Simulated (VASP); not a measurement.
# Sn2Pt (Fm-3m) in VASP: a series of runs, part 2 of 2

VASP 6.6.1.

**3. Electric field gradients, r2SCAN**

Contents of POSCAR:

```
Sn2Pt
1.0
    0.0000000000      3.2430962045      3.2430962045
    3.2430962045      0.0000000000      3.2430962045
    3.2430962045      3.2430962045      0.0000000000
Sn Pt
2 1
Direct
    0.7500000000      0.7500000000      0.7500000000
    0.2500000000      0.2500000000      0.2500000000
    0.0000000000      0.0000000000      0.0000000000
```

Contents of INCAR.step1:

```
PREC = Accurate
ENCUT = 520
ISMEAR = -1
SIGMA = 0.03
LREAL = F
LASPH = T
NELM = 100
NBANDS = 26
GGA = PE
ALGO = Normal
EDIFF = 1E-4
LWAVE = T
LCHARG = F
```

Contents of INCAR.step2:

```
PREC = Accurate
ENCUT = 520
EDIFF = 1E-8
ISMEAR = -1
SIGMA = 0.03
LREAL = F
LASPH = T
NELM = 100
ALGO = Normal
ISIF = 2
LWAVE = F
LCHARG = F
METAGGA = R2SCAN
LMIXTAU = T
LEFG = T
NBANDS = 26
ISTART = 1
```

Contents of KPOINTS:

```
Automatic mesh
0
Gamma
  10 10 10
```

Potentials or basis: VASP PAW PBE potentials, release 64 (Sn_d, Pt).

Command:

```sh
cat potpaw_PBE.64/Sn_d/POTCAR potpaw_PBE.64/Pt/POTCAR > POTCAR
cp INCAR.step1 INCAR
mpirun -np 1 vasp_std > vasp.out
cp INCAR.step2 INCAR
mpirun -np 1 vasp_std > vasp.out
```

OUTCAR:

```text
PREC = Accurate
   ENCUT = 520
   EDIFF = 1E-8
   ISMEAR = -1
   LREAL = F
   LASPH = T
   NELM = 100
   ISIF = 2
   METAGGA = R2SCAN
   ISTART = 1

 ion  position               nearest neighbor table
   1  0.750  0.750  0.750-   3 2.81   3 2.81   3 2.81   3 2.81   2 3.24   2 3.24   2 3.24   2 3.24
                             2 3.24   2 3.24
   2  0.250  0.250  0.250-   3 2.81   3 2.81   3 2.81   3 2.81   1 3.24   1 3.24   1 3.24   1 3.24
                             1 3.24   1 3.24
   3  0.000  0.000  0.000-   1 2.81   1 2.81   1 2.81   1 2.81   2 2.81   2 2.81   2 2.81   2 2.81

  LATTYP: Found a face centered cubic cell.
 ALAT       =     6.4861924090

  Lattice vectors:

 A1 = (   0.0000000000,   3.2430962045,   3.2430962045)
 A2 = (   3.2430962045,   0.0000000000,   3.2430962045)
 A3 = (   3.2430962045,   3.2430962045,   0.0000000000)

Analysis of symmetry for initial positions (statically):
=====================================================================
 Subroutine PRICEL returns:
 Original cell was already a primitive cell.

 Routine SETGRP: Setting up the symmetry group for a
 face centered cubic supercell.

 Subroutine GETGRP returns: Found 48 space group operations
 (whereof 48 operations were pure point group operations)
 out of a pool of 48 trial point group operations.

The static configuration has the point symmetry O_h .

Analysis of symmetry for dynamics (positions and initial velocities):
=====================================================================
 Subroutine PRICEL returns:
[... 171 lines left out ...]
      4     -13.3963      2.00000
      5     -13.3963      2.00000
      6     -13.2544      2.00000
[... 685 lines left out ...]
     25      18.2459      0.00000
     26      18.7575      0.00000

 [... further k-points ...]

------------------------ aborting loop because EDIFF is reached ----------------------------------------

  FORCE on cell =-STRESS in cart. coord.  units (eV):
  Direction    XX          YY          ZZ          XY          YZ          ZX
  --------------------------------------------------------------------------------------
  -------------------------------------------------------------------------------------
  Total        0.0173155      0.0173155      0.0173155      0.0000000     -0.0000000     -0.0000000
  in kB        0.4066653      0.4066653      0.4066653      0.0000000     -0.0000000     -0.0000000
  external PRESSURE =       0.4066653 kB  Pullay stress =       0.0000000 kB

 VOLUME and BASIS-vectors are now :
 -----------------------------------------------------------------------------
  energy-cutoff  :      520.00
  volume of cell :       68.22
      direct lattice vectors                 reciprocal lattice vectors
     0.000000000  3.243096205  3.243096205    -0.154173656  0.154173656  0.154173656
     3.243096205  0.000000000  3.243096205     0.154173656 -0.154173656  0.154173656
     3.243096205  3.243096205  0.000000000     0.154173656  0.154173656 -0.154173656

 POSITION                                       TOTAL-FORCE (eV/Angst)
 -----------------------------------------------------------------------------------
      4.86464      4.86464      4.86464        -0.000000     -0.000000     -0.000000
      1.62155      1.62155      1.62155         0.000000      0.000000      0.000000
      0.00000      0.00000      0.00000        -0.000000      0.000000     -0.000000
 -----------------------------------------------------------------------------------
    total drift:                                0.000000      0.000000      0.000000

  FREE ENERGIE OF THE ION-ELECTRON SYSTEM (eV)
  ---------------------------------------------------
  free  energy   TOTEN  =      -102.3195757417 eV

  energy  without entropy=     -102.3168667330  energy(sigma->0) =     -102.31822124

 Electric field gradients (V/A^2)
---------------------------------------------------------------------
 ion       V_xx      V_yy      V_zz      V_xy      V_xz      V_yz
---------------------------------------------------------------------
   1      -0.000    -0.000    -0.000     0.000     0.000     0.000
   2      -0.000    -0.000    -0.000     0.000     0.000     0.000
   3       0.000     0.000     0.000     0.000     0.000     0.000
---------------------------------------------------------------------

 Electric field gradients after diagonalization (V/A^2)
 (convention: |V_zz| > |V_xx| > |V_yy|)
----------------------------------------------------------------------
 ion       V_xx      V_yy      V_zz     asymmetry (V_yy - V_xx)/ V_zz
----------------------------------------------------------------------
   1      -0.000    -0.000     0.000       0.000
   2      -0.000    -0.000     0.000       0.000
   3      -0.000    -0.000     0.000       0.000
----------------------------------------------------------------------

           NMR quadrupolar parameters

 Cq : quadrupolar parameter    Cq=e*Q*V_zz/h
 eta: asymmetry parameters     (V_yy - V_xx)/ V_zz
 Q  : nuclear electric quadrupole moment in mb (millibarn)
----------------------------------------------------------------------
 ion       Cq(MHz)       eta       Q (mb)
----------------------------------------------------------------------
   1       0.000       0.000       1.000
   2       0.000       0.000       1.000
   3       0.000       0.000       1.000
----------------------------------------------------------------------
```

It took 5.9 min on 1 thread of Intel Xeon Platinum 8259CL at 2.50GHz (Skylake/Cascade Lake), shared host; peak memory 0.27 GiB.

What came out:

```
Free energy                             : -102.3196 eV
Pressure                                : 0.0 GPa
Band gap on the k mesh                  : zero (bands 19 and 20 overlap by 3.42 eV)
Largest electric field gradient by atom : under 0.05 V/Å² on every atom
```

Caveat: the PAW data sets were made with another functional, which shifts forces and pressure a little; spin-orbit coupling is left out, which moves the levels of the heavy elements.
